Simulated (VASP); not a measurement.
# KRb2ScF6 (I4/m) in VASP: single point with r2SCAN

Aim: the single point of KRb2ScF6 with r2SCAN.

Everything below comes from runs of VASP 6.6.1. Logs are shortened: lines on timing, memory, paths and dates and some standing lists are left out, and cuts for length are marked.

### 1 The cell of the first run

Symmetry: I4/m, No. 87, tetragonal system. Conventional cell: a = 6.299 Å, b = 6.299 Å, c = 9.156 Å, α = 90.00°, β = 90.00°, γ = 90.00°. K (site symmetry 4/m) has 6 F at 2.55 Å within 3.4 Å. Within 3.9 Å of Rb (site symmetry -4) lie 12 F at 2.87 to 3.58 Å and 4 K at 3.89 Å and 4 Sc at 3.89 Å. Sc (site symmetry 4/m) has 6 F at 2.02 Å within 2.7 Å. F (site symmetry 4) has 1 Sc at 2.02 Å and 1 K at 2.55 Å within 2.7 Å. Within 2.7 Å of F (site symmetry m) lie 1 Sc at 2.02 Å and 1 K at 2.55 Å.

### 2 Single point, r2SCAN

Contents of POSCAR:

```
KRb2ScF6
1.0
   -3.1494808056      3.1494808056      4.5781319553
    3.1494808056     -3.1494808056      4.5781319553
    3.1494808056      3.1494808056     -4.5781319553
K Rb Sc F
1 2 1 6
Direct
    0.5000000000      0.5000000000      0.0000000000
    0.2500000000      0.7500000000      0.5000000000
    0.7500000000      0.2500000000      0.5000000000
    0.0000000000      0.0000000000      0.0000000000
    0.2211418083      0.2211418083      0.0000000000
    0.7788581917      0.7788581917      0.0000000000
    0.2763734236      0.1620208578      0.4383942814
    0.1620208578      0.7236265764      0.8856474342
    0.7236265764      0.8379791422      0.5616057186
    0.8379791422      0.2763734236      0.1143525658
```

Contents of INCAR.step1:

```
SYSTEM = KRb2ScF6
PREC = Accurate
ENCUT = 520
ISMEAR = -1
SIGMA = 0.02
LREAL = .False.
LASPH = .True.
NELM = 60
NBANDS = 51
GGA = PE
ALGO = Normal
EDIFF = 1E-4
LWAVE = .True.
LCHARG = .False.
```

Contents of INCAR.step2:

```
SYSTEM = KRb2ScF6
PREC = Accurate
ENCUT = 520
EDIFF = 1E-6
ISMEAR = -1
SIGMA = 0.02
LREAL = .False.
LASPH = .True.
NELM = 60
ALGO = Normal
ISIF = 2
LWAVE = .False.
LCHARG = .False.
METAGGA = R2SCAN
LMIXTAU = .True.
NBANDS = 51
ISTART = 1
```

Contents of KPOINTS:

```
regular mesh
0
Gamma
  4 4 4
  0 0 0
```

Potentials or basis: VASP PAW PBE potentials, release 64 (K_sv, Rb_sv, Sc_sv, F).

Run with:

```bash
> cat potpaw_PBE.64/K_sv/POTCAR potpaw_PBE.64/Rb_sv/POTCAR potpaw_PBE.64/Sc_sv/POTCAR potpaw_PBE.64/F/POTCAR > POTCAR
> cp INCAR.step1 INCAR
> mpirun -np 1 vasp_std > vasp.out
> cp INCAR.step2 INCAR
> mpirun -np 1 vasp_std > vasp.out
```

OUTCAR:

```text
SYSTEM = KRb2ScF6
   PREC = Accurate
   ENCUT = 520
   EDIFF = 1E-6
   ISMEAR = -1
   LREAL = .False.
   LASPH = .True.
   NELM = 60
   ISIF = 2
   METAGGA = R2SCAN
   ISTART = 1

 ion  position               nearest neighbor table
   1  0.500  0.500  0.000-   9 2.55   7 2.55  10 2.55   8 2.55   6 2.55   5 2.55   2 3.89   2 3.89
                             3 3.89   2 3.89   3 3.89   3 3.89   2 3.89   3 3.89
   2  0.250  0.750  0.500-   7 2.87   8 2.87   9 2.87  10 2.87   6 3.16   5 3.16   6 3.16   5 3.16
                            10 3.58   7 3.58   8 3.58   9 3.58   4 3.89   1 3.89   1 3.89   4 3.89
   3  0.750  0.250  0.500-   7 2.87   8 2.87   9 2.87  10 2.87   6 3.16   5 3.16   6 3.16   5 3.16
                             8 3.58  10 3.58   7 3.58   9 3.58   4 3.89   1 3.89   4 3.89   1 3.89
   4  0.000  0.000  0.000-   7 2.02   8 2.02   9 2.02  10 2.02   5 2.02   6 2.02   2 3.89   3 3.89
                             3 3.89   2 3.89   2 3.89   3 3.89   3 3.89   2 3.89
   5  0.221  0.221  0.000-   4 2.02   1 2.55   3 3.16   2 3.16   2 3.16   3 3.16
   6  0.779  0.779  0.000-   4 2.02   1 2.55   3 3.16   2 3.16   3 3.16   2 3.16
   7  0.276  0.162  0.438-   4 2.02   1 2.55   3 2.87   2 2.87   2 3.58   3 3.58
   8  0.162  0.724  0.886-   4 2.02   1 2.55   3 2.87   2 2.87   3 3.58   2 3.58
   9  0.724  0.838  0.562-   4 2.02   1 2.55   2 2.87   3 2.87   2 3.58   3 3.58
  10  0.838  0.276  0.114-   4 2.02   1 2.55   3 2.87   2 2.87   2 3.58   3 3.58

  LATTYP: Found a body centered tetragonal cell.
 ALAT       =     6.2989616112
 C/A-ratio  =     1.4536148140

  Lattice vectors:

 A1 = (  -3.1494808056,   3.1494808056,   4.5781319553)
 A2 = (   3.1494808056,  -3.1494808056,   4.5781319553)
 A3 = (   3.1494808056,   3.1494808056,  -4.5781319553)

Analysis of symmetry for initial positions (statically):
=====================================================================
 Subroutine PRICEL returns:
 Original cell was already a primitive cell.

 Routine SETGRP: Setting up the symmetry group for a
 body centered tetragonal supercell.

 Subroutine GETGRP returns: Found  8 space group operations
 (whereof  8 operations were pure point group operations)
 out of a pool of 16 trial point group operations.

The static configuration has the point symmetry C_4h.

Analysis of symmetry for dynamics (positions and initial velocities):
=====================================================================
 Subroutine PRICEL returns:
 Original cell was already a primitive cell.

 Routine SETGRP: Setting up the symmetry group for a
 body centered tetragonal supercell.

 Subroutine GETGRP returns: Found  8 space group operations
 (whereof  8 operations were pure point group operations)
 out of a pool of 16 trial point group operations.

The dynamic configuration has the point symmetry C_4h.

 Subroutine INISYM returns: Found  8 space group operations
 (whereof  8 operations are pure point group operations),
 and found     1 'primitive' translations

----------------------------------------------------------------------------------------

                                     Primitive cell

  volume of cell :     181.6462

  direct lattice vectors                    reciprocal lattice vectors
    -3.149480806  3.149480806  4.578131955     0.000000000  0.158756326  0.109214851
     3.149480806 -3.149480806  4.578131955     0.158756326  0.000000000  0.109214851
     3.149480806  3.149480806 -4.578131955     0.158756326  0.158756326  0.000000000

  length of vectors
     6.387311711  6.387311711  6.387311711     0.192695238  0.192695238  0.224515349

  position of ions in fractional coordinates (direct lattice)
     0.500000000  0.500000000  0.000000000
     0.250000000  0.750000000  0.500000000
     0.750000000  0.250000000  0.500000000
     0.000000000  0.000000000  0.000000000
     0.221141808  0.221141808  0.000000000
     0.778858192  0.778858192  0.000000000
     0.276373424  0.162020858  0.438394281
     0.162020858  0.723626576  0.885647434
     0.723626576  0.837979142  0.561605719
     0.837979142  0.276373424  0.114352566

  ion indices of the primitive-cell ions
   primitive index   ion index
                 1           1
                 2           2
                 3           3
                 4           4
                 5           5
                 6           6
                 7           7
                 8           8
                 9           9
                10          10

----------------------------------------------------------------------------------------

 KPOINTS: regular mesh

Automatic generation of k-mesh.
 Grid dimensions read from file:
 generate k-points for:    4    4    4

 Generating k-lattice:

  Cartesian coordinates                     Fractional coordinates (reciprocal lattice)
     0.000000000  0.039689081  0.027303713     0.250000000  0.000000000  0.000000000
     0.039689081  0.000000000  0.027303713     0.000000000  0.250000000  0.000000000
     0.039689081  0.039689081  0.000000000     0.000000000  0.000000000  0.250000000

  Length of vectors
     0.048173809  0.048173809  0.056128837

  Shift w.r.t. Gamma in fractional coordinates (k-lattice)
     0.000000000  0.000000000  0.000000000

 Subroutine IBZKPT returns following result:
 ===========================================

 Found     14 irreducible k-points:

 Following reciprocal coordinates:
            Coordinates               Weight
  0.000000  0.000000  0.000000      1.000000
  0.250000 -0.000000  0.000000      8.000000
  0.500000 -0.000000  0.000000      4.000000
  0.250000  0.250000  0.000000      8.000000
  0.500000  0.250000  0.000000      8.000000
 -0.250000  0.500000  0.000000      8.000000
 -0.250000  0.250000  0.000000      4.000000
  0.500000  0.500000  0.000000      2.000000
  0.250000  0.250000  0.250000      2.000000
 -0.250000  0.250000  0.250000      4.000000
  0.500000  0.500000  0.250000      4.000000
 -0.250000  0.500000  0.250000      8.000000
 -0.250000 -0.250000  0.250000      2.000000
  0.500000  0.500000  0.500000      1.000000
   k-points           NKPTS =     14   k-points in BZ     NKDIM =     14   number of bands    NBANDS=     51
   number of dos      NEDOS =    301   number of ions     NIONS =     10
   total plane-waves  NPLWV = 110592
   dimension x,y,z NGX =    48 NGY =   48 NGZ =   48
   dimension x,y,z NGXF=    96 NGYF=   96 NGZF=   96
   ions per type =               1   2   1   6
   NGX,Y,Z   is equivalent  to a cutoff of  12.49, 12.49, 12.49 a.u.
   NGXF,Y,Z  is equivalent  to a cutoff of  24.99, 24.99, 24.99 a.u.
 SYSTEM =  KRb2ScF6
   PREC   = accura    normal or accurate (medium, high low for compatibility)
   ISTART =      1    job   : 0-new  1-cont  2-samecut
   ICHARG =      0    charge: 1-file 2-atom 10-const
   ISPIN  =      1    spin polarized calculation?
   LNONCOLLINEAR =      F non collinear calculations
   LSORBIT =      F    spin-orbit coupling
   LASPH  =      T    aspherical Exc in radial PAW
   ENCUT  =  520.0 eV  38.22 Ry    6.18 a.u.  11.88 11.88 11.88*2*pi/ulx,y,z
   NELM   =     60;   NELMIN=  2; NELMDL=  0     # of ELM steps
   EDIFF  = 0.1E-05   stopping-criterion for ELM
   LREAL  =      F    real-space projection
   EDIFFG = 0.1E-04   stopping-criterion for IOM
   NSW    =      0    number of steps for IOM
   IBRION =     -1    ionic relax: 0-MD 1-quasi-New 2-CG
   NFREE  =      0    steps in history (QN), initial steepest desc. (CG)
   ISIF   =      2    stress and relaxation
   ISYM   =      2    0-nonsym 1-usesym 2-fastsym
   POTIM  = 0.5000    time-step for ionic-motion
   TEBEG  =    0.0;   TEEND  =   0.0 temperature during run
   PSTRESS=    0.0 pullay stress
   NELECT =      80.0000    total number of electrons
   NUPDOWN=      -1.0000    fix difference up-down
   EMIN   =  10.00;   EMAX   =-10.00  energy-range for DOS
   EFERMI =   0.00;   METHOD = LEGACY
   ISMEAR =    -1;   SIGMA  =   0.02  broadening in eV -4-tet -1-fermi 0-gaus
   EFERMI_NEDOS =   21; number of points for ismear=-14 and -15
   IALGO  =     38    algorithm
   IMIX   =      4    mixing-type and parameters
     AMIX     =   0.40;   BMIX     =  1.00
     AMIX_MAG =   1.60;   BMIX_MAG =  1.00
  volume/ion in A,a.u.               =      18.16       122.58
  Fermi-wavevector in a.u.,A,eV,Ry     =   1.245555  2.353757 21.108162  1.551406
  Thomas-Fermi vector in A             =   2.379772
   LORBIT       =      0    0 simple, 1 ext, 2 COOP (PROOUT), +10 PAW based schemes
   METAGGA = R2SCAN    functional components
   LHFCALC =     F    Hartree Fock is set to
   AEXX    =    0.0000 exact exchange contribution
   IVDW    =     0    specifies the selected vdW correction
   LEPSILON=     F    determine dielectric tensor
   LRPA    =     F    only Hartree local field effects (RPA)
 non-spin polarized calculation
  energy-cutoff  :      520.00
  volume of cell :      181.65
 maximum number of plane-waves:      4936
   NGX = 23   NGY = 23   NGZ = 23

 number of electron      79.9999968 magnetization

 Free energy of the ion-electron system (eV)
  ---------------------------------------------------
  ext. energy  EPLUGINS =         0.00000000
  ---------------------------------------------------
  free energy    TOTEN  =       -99.41319044 eV

  energy without entropy =      -99.41319044  energy(sigma->0) =      -99.41319044

 E-fermi :  -2.7317     XC(G=0):  -9.1059

 val. band max:       -3.2934517555   @ k =   0.5000  -0.0000   0.0000
 cond. band min:       4.2438378496   @ k =   0.0000   0.0000   0.0000
 fundamental gap:      7.5372896051
 Fermi energy:        -2.7317466015

 k-point     1 :       0.0000    0.0000    0.0000
  band No.  band energies     occupation
      1     -50.4930      2.00000
      2     -29.5107      2.00000
      3     -28.4832      2.00000
      4     -28.4832      2.00000
      5     -28.4787      2.00000
      6     -26.6023      2.00000
[... 43 lines left out ...]
     50       7.5338      0.00000
     51       7.8135      0.00000

 k-point     2 :       0.2500   -0.0000    0.0000
  band No.  band energies     occupation
      1     -50.4930      2.00000
      2     -29.5115      2.00000
      3     -28.4834      2.00000
      4     -28.4824      2.00000
      5     -28.4782      2.00000
      6     -26.5927      2.00000
[... 43 lines left out ...]
     50       7.8277      0.00000
     51       8.0387      0.00000

 k-point     3 :       0.5000   -0.0000    0.0000
  band No.  band energies     occupation
      1     -50.4930      2.00000
      2     -29.5124      2.00000
      3     -28.4837      2.00000
      4     -28.4818      2.00000
      5     -28.4775      2.00000
      6     -26.5776      2.00000
[... 43 lines left out ...]
     50       7.8879      0.00000
     51       7.9800      0.00000
[... 487 lines left out ...]
 k-point    13 :      -0.2500   -0.2500    0.2500
  band No.  band energies     occupation
      1     -50.4930      2.00000
      2     -29.5110      2.00000
      3     -28.4833      2.00000
      4     -28.4833      2.00000
      5     -28.4781      2.00000
      6     -26.5890      2.00000
[... 43 lines left out ...]
     50       7.8230      0.00000
     51       7.9679      0.00000

 k-point    14 :       0.5000    0.5000    0.5000
  band No.  band energies     occupation
      1     -50.4930      2.00000
      2     -29.5100      2.00000
      3     -28.4834      2.00000
      4     -28.4834      2.00000
      5     -28.4805      2.00000
      6     -26.5754      2.00000
[... 43 lines left out ...]
     50       8.0222      0.00000
     51       8.2375      0.00000

------------------------ aborting loop because EDIFF is reached ----------------------------------------

  FORCE on cell =-STRESS in cart. coord.  units (eV):
  Direction    XX          YY          ZZ          XY          YZ          ZX
  --------------------------------------------------------------------------------------
  -------------------------------------------------------------------------------------
  Total        0.2515457      0.2515457      0.2563219     -0.0000002     -0.0000000      0.0000000
  in kB        2.2187139      2.2187139      2.2608410     -0.0000014     -0.0000000      0.0000000
  external PRESSURE =       2.2327563 kB  Pullay stress =       0.0000000 kB

 VOLUME and BASIS-vectors are now :
 -----------------------------------------------------------------------------
  energy-cutoff  :      520.00
  volume of cell :      181.65
      direct lattice vectors                 reciprocal lattice vectors
    -3.149480806  3.149480806  4.578131955     0.000000000  0.158756326  0.109214851
     3.149480806 -3.149480806  4.578131955     0.158756326  0.000000000  0.109214851
     3.149480806  3.149480806 -4.578131955     0.158756326  0.158756326  0.000000000

 POSITION                                       TOTAL-FORCE (eV/Angst)
 -----------------------------------------------------------------------------------
      0.00000      0.00000      4.57813         0.000000     -0.000000      0.000000
      3.14948     -0.00000      2.28907         0.000000     -0.000000      0.000000
     -0.00000      3.14948      2.28907        -0.000000     -0.000000      0.000000
      0.00000      0.00000      0.00000        -0.000000     -0.000000      0.000000
      0.00000      0.00000      2.02483         0.000000     -0.000000      0.084401
      0.00000      0.00000      7.13143         0.000000     -0.000000     -0.084401
      1.02056      1.74087      0.00000         0.045705      0.077827      0.000000
      4.55810      1.02056      0.00000        -0.077827      0.045705     -0.000000
      2.12892      1.40862      4.57813        -0.045705     -0.077827     -0.000000
     -1.40862      2.12892      4.57813         0.077827     -0.045705     -0.000000
 -----------------------------------------------------------------------------------
    total drift:                                0.000000      0.000000     -0.000000

  FREE ENERGIE OF THE ION-ELECTRON SYSTEM (eV)
  ---------------------------------------------------
  free  energy   TOTEN  =       -99.4131904406 eV

  energy  without entropy=      -99.4131904406  energy(sigma->0) =      -99.41319044
```

It took 11 min on 1 thread of Intel Xeon 8259CL, shared host; peak memory 0.44 GiB.

Results:

```yaml
Free_energy: -99.4132 eV
Pressure: 0.2 GPa
Largest_force: 0.090 eV/Å
Band_gap_on_the_k_mesh: 7.54 eV (least direct gap 7.60 eV)
```

Forces in eV/Å, atoms in the order of the input:
```
K    0.000  0.000  0.000
Rb   0.000  0.000  0.000
Rb   0.000  0.000  0.000
Sc   0.000  0.000  0.000
F    0.000  0.000  0.084
F    0.000  0.000 -0.084
F    0.046  0.078  0.000
F   -0.078  0.046  0.000
F   -0.046 -0.078  0.000
F    0.078 -0.046  0.000
```

Levels at points of the mesh, in eV from the valence-band top:
```csv
k point,band 38,band 39,band 40,band 41,band 42,band 43
"(0.00, 0.00, 0.00)",-0.13,-0.06,-0.06,7.54,7.96,7.96
"(0.50, 0.00, 0.00)",-0.14,-0.12,0.00,8.03,8.04,8.08
"(0.50, 0.50, 0.00)",-0.22,-0.09,-0.04,8.00,8.06,8.09
"(0.50, 0.50, 0.50)",-0.19,-0.19,-0.03,8.04,8.06,8.06
```

Caveat: the PAW data sets were made with another functional, which shifts forces and pressure a little. A k mesh can miss the band edges.
